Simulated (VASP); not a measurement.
# PbI2 in VASP: further runs

Runs on PbI2. Level: PBEsol+D3(BJ). Tasks: single point, relaxation of the atoms.

Everything below comes from runs of VASP 6.6.1. Logs are shortened: lines on timing, memory, paths and dates and some standing lists are left out, and cuts for length are marked.

### Step 1. The cell of the first run

The cell holds a slab with vacuum, 3 atoms: a = 4.509 Å, b = 4.509 Å, c = 18.698 Å, α = 90.00°, β = 90.00°, γ = 120.00°.

### Step 2. Single point, PBEsol+D3(BJ)

Input file INCAR:

```
  PREC = Accurate
  ENCUT = 520
  EDIFF = 1E-7
  ISMEAR = -1
  SIGMA = 0.02
  LREAL = False
  LASPH = True
  NELM = 80
  ALGO = Normal
  ISIF = 2
  LWAVE = False
  LCHARG = False
  GGA = PS
  IVDW = 12
  NBANDS = 21
```

Input file KPOINTS:

```
Automatic mesh
0
Gamma
  6 6 1
```

Input file POSCAR:

```
PbI2
1.0
    4.5094499999      0.0000000000      0.0000000000
   -2.2547249999      3.9052982570      0.0000000000
    0.0000000000      0.0000000000     18.6978100000
I Pb
2 1
Direct
    0.3333333333      0.6666666667      0.6000253567
    0.6666666667      0.3333333333      0.3999746433
    0.0000000000      0.0000000000      0.5000000000
```

Potentials or basis: VASP PAW PBE potentials, release 64 (I, Pb_d).

The run is started by

```bash
$ cat potpaw_PBE.64/I/POTCAR potpaw_PBE.64/Pb_d/POTCAR > POTCAR
$ mpirun -np 1 vasp_std > vasp.out
```

OUTCAR:

```text
PREC = Accurate
   ENCUT = 520
   EDIFF = 1E-7
   ISMEAR = -1
   LREAL = False
   LASPH = True
   NELM = 80
   ISIF = 2
   GGA = PS
   IVDW = 12
 IVDW          = 12

 ion  position               nearest neighbor table
   1  0.333  0.667  0.600-   3 3.21   3 3.21   3 3.21
   2  0.667  0.333  0.400-   3 3.21   3 3.21   3 3.21
   3  0.000  0.000  0.500-   1 3.21   2 3.21   1 3.21   2 3.21   2 3.21   1 3.21

  LATTYP: Found a hexagonal cell.
 ALAT       =     4.5094499999
 C/A-ratio  =     4.1463615298

  Lattice vectors:

 A1 = (   4.5094499999,   0.0000000000,   0.0000000000)
 A2 = (  -2.2547249999,   3.9052982570,   0.0000000000)
 A3 = (   0.0000000000,   0.0000000000,  18.6978100000)

Analysis of symmetry for initial positions (statically):
=====================================================================
 Subroutine PRICEL returns:
 Original cell was already a primitive cell.

 Routine SETGRP: Setting up the symmetry group for a
 hexagonal supercell.

 Subroutine GETGRP returns: Found 12 space group operations
 (whereof 12 operations were pure point group operations)
 out of a pool of 24 trial point group operations.

The static configuration has the point symmetry D_3d.

Analysis of symmetry for dynamics (positions and initial velocities):
=====================================================================
 Subroutine PRICEL returns:
 Original cell was already a primitive cell.

 Routine SETGRP: Setting up the symmetry group for a
 hexagonal supercell.

 Subroutine GETGRP returns: Found 12 space group operations
 (whereof 12 operations were pure point group operations)
 out of a pool of 24 trial point group operations.

The dynamic configuration has the point symmetry D_3d.

 Subroutine INISYM returns: Found 12 space group operations
 (whereof 12 operations are pure point group operations),
 and found     1 'primitive' translations

----------------------------------------------------------------------------------------

                                     Primitive cell

  volume of cell :     329.2824

  direct lattice vectors                    reciprocal lattice vectors
     4.509450000  0.000000000  0.000000000     0.221756534  0.128031194  0.000000000
    -2.254725000  3.905298257  0.000000000     0.000000000  0.256062389  0.000000000
     0.000000000  0.000000000 18.697810000     0.000000000  0.000000000  0.053482199

  length of vectors
     4.509450000  4.509450000 18.697810000     0.256062389  0.256062389  0.053482199

  position of ions in fractional coordinates (direct lattice)
     0.333333333  0.666666667  0.600025357
     0.666666667  0.333333333  0.399974643
     0.000000000  0.000000000  0.500000000

  ion indices of the primitive-cell ions
   primitive index   ion index
                 1           1
                 2           2
                 3           3

----------------------------------------------------------------------------------------

 KPOINTS: Automatic mesh

Automatic generation of k-mesh.
 Grid dimensions read from file:
 generate k-points for:    6    6    1

 Generating k-lattice:

  Cartesian coordinates                     Fractional coordinates (reciprocal lattice)
     0.036959422  0.021338532  0.000000000     0.166666667  0.000000000  0.000000000
     0.000000000  0.042677065  0.000000000     0.000000000  0.166666667  0.000000000
     0.000000000  0.000000000  0.053482199     0.000000000  0.000000000  1.000000000

  Length of vectors
     0.042677065  0.042677065  0.053482199

  Shift w.r.t. Gamma in fractional coordinates (k-lattice)
     0.000000000  0.000000000  0.000000000

 Subroutine IBZKPT returns following result:
 ===========================================

 Found      7 irreducible k-points:

 Following reciprocal coordinates:
            Coordinates               Weight
  0.000000  0.000000  0.000000      1.000000
  0.166667 -0.000000  0.000000      6.000000
  0.333333  0.000000  0.000000      6.000000
  0.500000 -0.000000  0.000000      3.000000
  0.166667  0.166667  0.000000      6.000000
  0.333333  0.166667  0.000000     12.000000
  0.333333  0.333333  0.000000      2.000000
   k-points           NKPTS =      7   k-points in BZ     NKDIM =      7   number of bands    NBANDS=     21
   number of dos      NEDOS =    301   number of ions     NIONS =      3
   total plane-waves  NPLWV = 181440
   dimension x,y,z NGX =    36 NGY =   36 NGZ =  140
   dimension x,y,z NGXF=    72 NGYF=   72 NGZF=  280
   ions per type =               2   1
   NGX,Y,Z   is equivalent  to a cutoff of  13.27, 13.27, 12.45 a.u.
   NGXF,Y,Z  is equivalent  to a cutoff of  26.54, 26.54, 24.90 a.u.
 SYSTEM =  unknown system
   PREC   = accura    normal or accurate (medium, high low for compatibility)
   ISTART =      0    job   : 0-new  1-cont  2-samecut
   ICHARG =      2    charge: 1-file 2-atom 10-const
   ISPIN  =      1    spin polarized calculation?
   LNONCOLLINEAR =      F non collinear calculations
   LSORBIT =      F    spin-orbit coupling
   LASPH  =      T    aspherical Exc in radial PAW
   ENCUT  =  520.0 eV  38.22 Ry    6.18 a.u.   8.38  8.38 34.77*2*pi/ulx,y,z
   NELM   =     80;   NELMIN=  2; NELMDL= -5     # of ELM steps
   EDIFF  = 0.1E-06   stopping-criterion for ELM
   LREAL  =      F    real-space projection
   EDIFFG = 0.1E-05   stopping-criterion for IOM
   NSW    =      0    number of steps for IOM
   IBRION =     -1    ionic relax: 0-MD 1-quasi-New 2-CG
   NFREE  =      0    steps in history (QN), initial steepest desc. (CG)
   ISIF   =      2    stress and relaxation
   ISYM   =      2    0-nonsym 1-usesym 2-fastsym
   POTIM  = 0.5000    time-step for ionic-motion
   TEBEG  =    0.0;   TEEND  =   0.0 temperature during run
   PSTRESS=    0.0 pullay stress
   NELECT =      28.0000    total number of electrons
   NUPDOWN=      -1.0000    fix difference up-down
   EMIN   =  10.00;   EMAX   =-10.00  energy-range for DOS
   EFERMI =   0.00;   METHOD = LEGACY
   ISMEAR =    -1;   SIGMA  =   0.02  broadening in eV -4-tet -1-fermi 0-gaus
   EFERMI_NEDOS =   21; number of points for ismear=-14 and -15
   IALGO  =     38    algorithm
   IMIX   =      4    mixing-type and parameters
     AMIX     =   0.40;   BMIX     =  1.00
     AMIX_MAG =   1.60;   BMIX_MAG =  1.00
  volume/ion in A,a.u.               =     109.76       740.70
  Fermi-wavevector in a.u.,A,eV,Ry     =   0.719899  1.360411  7.051274  0.518254
  Thomas-Fermi vector in A             =   1.809212
   LORBIT       =      0    0 simple, 1 ext, 2 COOP (PROOUT), +10 PAW based schemes
   GGA     = PS    functional components
   LHFCALC =     F    Hartree Fock is set to
   AEXX    =    0.0000 exact exchange contribution
   IVDW    =    12    specifies the selected vdW correction
   LEPSILON=     F    determine dielectric tensor
   LRPA    =     F    only Hartree local field effects (RPA)
 non-spin polarized calculation
  energy-cutoff  :      520.00
  volume of cell :      329.28
 maximum number of plane-waves:      8919
 NGX is ok and might be reduce to    36
   NGX = 17   NGY = 17   NGZ = 69

 number of electron      28.0000008 magnetization

 Free energy of the ion-electron system (eV)
  ---------------------------------------------------
  ext. energy  EPLUGINS =         0.00000000
  ---------------------------------------------------
  free energy    TOTEN  =        -9.30130856 eV

  energy without entropy =       -9.30130856  energy(sigma->0) =       -9.30130856

 E-fermi :  -2.5226     XC(G=0):  -3.5817

 val. band max:       -3.0031484034   @ k =   0.1667  -0.0000   0.0000
 cond. band min:      -0.5231566668   @ k =   0.0000   0.0000   0.0000
 fundamental gap:      2.4799917366
 Fermi energy:        -2.5225959962

 k-point     1 :       0.0000    0.0000    0.0000
  band No.  band energies     occupation
      1     -18.8317      2.00000
      2     -18.8317      2.00000
      3     -18.8122      2.00000
      4     -18.8052      2.00000
      5     -18.8052      2.00000
      6     -14.9951      2.00000
      7     -14.4324      2.00000
      8      -9.6579      2.00000
      9      -4.1962      2.00000
     10      -3.8322      2.00000
     11      -3.8322      2.00000
     12      -3.5759      2.00000
     13      -3.5759      2.00000
     14      -3.3749      2.00000
     15      -0.5232      0.00000
     16       0.4835      0.00000
     17       0.4835      0.00000
     18       2.6973      0.00000
     19       3.0160      0.00000
     20       3.6790      0.00000
     21       4.1070      0.00000

 k-point     2 :       0.1667   -0.0000    0.0000
  band No.  band energies     occupation
      1     -18.8426      2.00000
      2     -18.8278      2.00000
      3     -18.8098      2.00000
      4     -18.8067      2.00000
      5     -18.8037      2.00000
      6     -14.8694      2.00000
      7     -14.3586      2.00000
      8      -9.7694      2.00000
      9      -4.7406      2.00000
     10      -4.2789      2.00000
     11      -4.1527      2.00000
     12      -4.0402      2.00000
     13      -3.5617      2.00000
     14      -3.0031      2.00000
     15       0.0034      0.00000
     16       0.6042      0.00000
     17       0.7335      0.00000
     18       3.0631      0.00000
     19       3.1699      0.00000
     20       3.6978      0.00000
     21       4.1983      0.00000

 k-point     3 :       0.3333    0.0000    0.0000
  band No.  band energies     occupation
      1     -18.8662      2.00000
      2     -18.8234      2.00000
      3     -18.8137      2.00000
      4     -18.7990      2.00000
      5     -18.7973      2.00000
      6     -14.5661      2.00000
      7     -14.2249      2.00000
      8     -10.0704      2.00000
      9      -5.6764      2.00000
     10      -4.8197      2.00000
     11      -4.5851      2.00000
     12      -3.9585      2.00000
     13      -3.6639      2.00000
     14      -3.3792      2.00000
     15       0.1910      0.00000
     16       1.0416      0.00000
     17       1.2197      0.00000
     18       2.7907      0.00000
     19       3.6848      0.00000
     20       4.0432      0.00000
     21       4.8478      0.00000

 k-point     4 :       0.5000   -0.0000    0.0000
  band No.  band energies     occupation
      1     -18.8782      2.00000
      2     -18.8228      2.00000
      3     -18.8157      2.00000
      4     -18.7948      2.00000
      5     -18.7925      2.00000
      6     -14.3522      2.00000
      7     -14.1959      2.00000
      8     -10.2648      2.00000
      9      -6.0438      2.00000
     10      -4.9176      2.00000
     11      -4.7616      2.00000
     12      -3.9792      2.00000
     13      -3.7260      2.00000
     14      -3.6304      2.00000
     15       0.2316      0.00000
     16       1.1138      0.00000
     17       1.2198      0.00000
     18       2.5152      0.00000
     19       4.7424      0.00000
     20       4.7625      0.00000
     21       4.9271      0.00000

 k-point     5 :       0.1667    0.1667    0.0000
  band No.  band energies     occupation
      1     -18.8561      2.00000
      2     -18.8283      2.00000
      3     -18.8095      2.00000
      4     -18.8059      2.00000
      5     -18.7977      2.00000
      6     -14.6523      2.00000
      7     -14.2535      2.00000
      8      -9.9799      2.00000
      9      -5.2300      2.00000
     10      -5.1113      2.00000
     11      -4.3906      2.00000
     12      -4.0050      2.00000
     13      -3.8108      2.00000
     14      -3.0270      2.00000
     15       0.5325      0.00000
     16       0.6925      0.00000
     17       1.1070      0.00000
     18       3.2538      0.00000
     19       3.6260      0.00000
     20       3.8029      0.00000
     21       4.0425      0.00000

 k-point     6 :       0.3333    0.1667    0.0000
  band No.  band energies     occupation
      1     -18.8682      2.00000
      2     -18.8318      2.00000
      3     -18.8111      2.00000
      4     -18.7992      2.00000
      5     -18.7940      2.00000
      6     -14.3681      2.00000
      7     -14.1804      2.00000
      8     -10.2472      2.00000
      9      -5.8251      2.00000
     10      -5.2464      2.00000
     11      -4.9133      2.00000
     12      -4.0908      2.00000
     13      -3.8545      2.00000
     14      -3.2331      2.00000
     15       0.6850      0.00000
     16       0.9208      0.00000
     17       1.3263      0.00000
     18       3.0918      0.00000
     19       4.3304      0.00000
     20       4.6627      0.00000
     21       4.7219      0.00000

 k-point     7 :       0.3333    0.3333    0.0000
  band No.  band energies     occupation
      1     -18.8524      2.00000
      2     -18.8524      2.00000
      3     -18.8026      2.00000
      4     -18.8026      2.00000
      5     -18.7969      2.00000
      6     -14.2098      2.00000
      7     -14.2098      2.00000
      8     -10.3355      2.00000
      9      -5.5963      2.00000
     10      -5.5963      2.00000
     11      -5.3536      2.00000
     12      -4.0113      2.00000
     13      -4.0113      2.00000
     14      -3.1757      2.00000
     15       0.9093      0.00000
     16       0.9093      0.00000
     17       1.6075      0.00000
     18       4.1711      0.00000
     19       4.5387      0.00000
     20       4.5387      0.00000
     21       4.8033      0.00000

------------------------ aborting loop because EDIFF is reached ----------------------------------------

 Edisp (eV)   -0.60387

 E8    (eV) :    -0.4303

  FORCE on cell =-STRESS in cart. coord.  units (eV):
  Direction    XX          YY          ZZ          XY          YZ          ZX
  --------------------------------------------------------------------------------------
  -------------------------------------------------------------------------------------
  Total      -0.39682    -0.39682    -0.07984    -0.00000     0.00000     0.00000
  in kB      -1.93077    -1.93077    -0.38847    -0.00000     0.00000     0.00000
  external pressure =       -1.42 kB  Pullay stress =        0.00 kB

 VOLUME and BASIS-vectors are now :
 -----------------------------------------------------------------------------
  energy-cutoff  :      520.00
  volume of cell :      329.28
      direct lattice vectors                 reciprocal lattice vectors
     4.509450000  0.000000000  0.000000000     0.221756534  0.128031194  0.000000000
    -2.254725000  3.905298257  0.000000000     0.000000000  0.256062389  0.000000000
     0.000000000  0.000000000 18.697810000     0.000000000  0.000000000  0.053482199

 POSITION                                       TOTAL-FORCE (eV/Angst)
 -----------------------------------------------------------------------------------
     -0.00000      2.60353     11.21916        -0.000000     -0.000000     -0.014045
      2.25473      1.30177      7.47865        -0.000000      0.000000      0.014045
      0.00000      0.00000      9.34891         0.000000      0.000000      0.000000
 -----------------------------------------------------------------------------------
    total drift:                                0.000000     -0.000000      0.000000

  FREE ENERGIE OF THE ION-ELECTRON SYSTEM (eV)
  ---------------------------------------------------
  free  energy   TOTEN  =        -9.9051754906 eV

  energy  without entropy=       -9.9051754906  energy(sigma->0) =       -9.90517549
```

It took 3 min on 1 thread of Intel Xeon 8259CL, shared host; peak memory 0.44 GiB.

Results:

| Quantity | Value |
| --- | --- |
| Free energy | -9.9052 eV |
| Largest force | 0.014 eV/Å |
| Band gap on the k mesh | 2.48 eV (least direct gap 2.85 eV) |
| Dispersion energy per atom | -0.201 eV |

Forces on the atoms (eV/Å):
```
I    0.000  0.000 -0.014
I    0.000  0.000  0.014
Pb   0.000  0.000  0.000
```

Levels at points of the mesh, in eV from the valence-band top:
```csv
k point,band 12,band 13,band 14,band 15,band 16,band 17
"(0.00, 0.00, 0.00)",-0.57,-0.57,-0.37,2.48,3.49,3.49
"(0.50, 0.00, 0.00)",-0.98,-0.72,-0.63,3.23,4.12,4.22
```

Caveat: there is no dipole correction, which matters where the two faces differ; the PAW data sets were made with another functional, which shifts forces and pressure a little; spin-orbit coupling is left out, which moves the levels of the heavy elements.

### Step 3. Relaxation of the atoms, PBEsol+D3(BJ)

Input file INCAR:

```
SYSTEM = PbI2
  ALGO = Normal
  EDIFF = 1E-6
  EDIFFG = -0.03
  ENCUT = 520
  GGA = PS
  IBRION = 2
  ISIF = 2
  ISMEAR = -1
  IVDW = 12
  LASPH = .True.
  LCHARG = .False.
  LREAL = .False.
  LWAVE = .False.
  NELM = 100
  NSW = 65
  PREC = Accurate
  SIGMA = 0.02
```

Input file KPOINTS:

```
k-points
0
Gamma
  6 6 1
  0 0 0
```

Input file POSCAR:

```
PbI2
1.0
    4.5094500000      0.0000000000      0.0000000000
   -2.2547250000      3.9052982569      0.0000000000
    0.0000000000      0.0000000000     18.6978100000
I Pb
2 1
Direct
    0.3333333330      0.6666666670      0.5988835060
    0.6666666670      0.3333333330      0.4011164940
    0.0000000000      0.0000000000      0.5000000000
```

Potentials or basis: VASP PAW PBE potentials, release 64 (I, Pb_d).

The run is started by

```bash
$ cat potpaw_PBE.64/I/POTCAR potpaw_PBE.64/Pb_d/POTCAR > POTCAR
$ mpirun -np 1 vasp_std > vasp.out
```

Wall time 3.8 min (1 thread of Intel Xeon 8259CL, shared host); peak memory 0.48 GiB.

It converged, with:

```
Free energy                  : -9.9051 eV
Energy gained by relaxing    : 0.4 meV/atom
Ionic steps                  : 3
Largest force after relaxing : 0.017 eV/Å
Band gap on the k mesh       : 2.47 eV (least direct gap 2.85 eV)
Dispersion energy per atom   : -0.202 eV
```

Forces in eV/Å, atoms in the order of the input:
```
I    0.000  0.000  0.017
I    0.000  0.000 -0.017
Pb   0.000  0.000  0.000
```

The path:
| step | energy change (eV) | largest force (eV/Å) | pressure (GPa) |
| --- | --- | --- | --- |
| 1 | 0.0000 | 0.0669 | -0.02 |
| 2 | -0.0004 | 0.0544 | -0.04 |
| 3 | -0.0011 | 0.0170 | -0.10 |

Final structure:
```yaml
crystal:
  lattice:
    - [4.50945, 0.00000, 0.00000]
    - [-2.25473, 3.90530, 0.00000]
    - [0.00000, 0.00000, 18.69781]
  atoms:
    - { symbol: I, position: [0.33333, 0.66667, 0.59957] }
    - { symbol: I, position: [0.66667, 0.33333, 0.40043] }
    - { symbol: Pb, position: [0.00000, 0.00000, 0.50000] }
```

Levels at points of the mesh, in eV from the valence-band top:
```tsv
k point	band 12	band 13	band 14	band 15	band 16	band 17
(0.00, 0.00, 0.00)	-0.58	-0.58	-0.38	2.47	3.48	3.48
(0.50, 0.00, 0.00)	-0.97	-0.73	-0.63	3.24	4.13	4.25
```

Caveat: there is no dipole correction, which matters where the two faces differ; the PAW data sets were made with another functional, which shifts forces and pressure a little; spin-orbit coupling is left out, which moves the levels of the heavy elements.
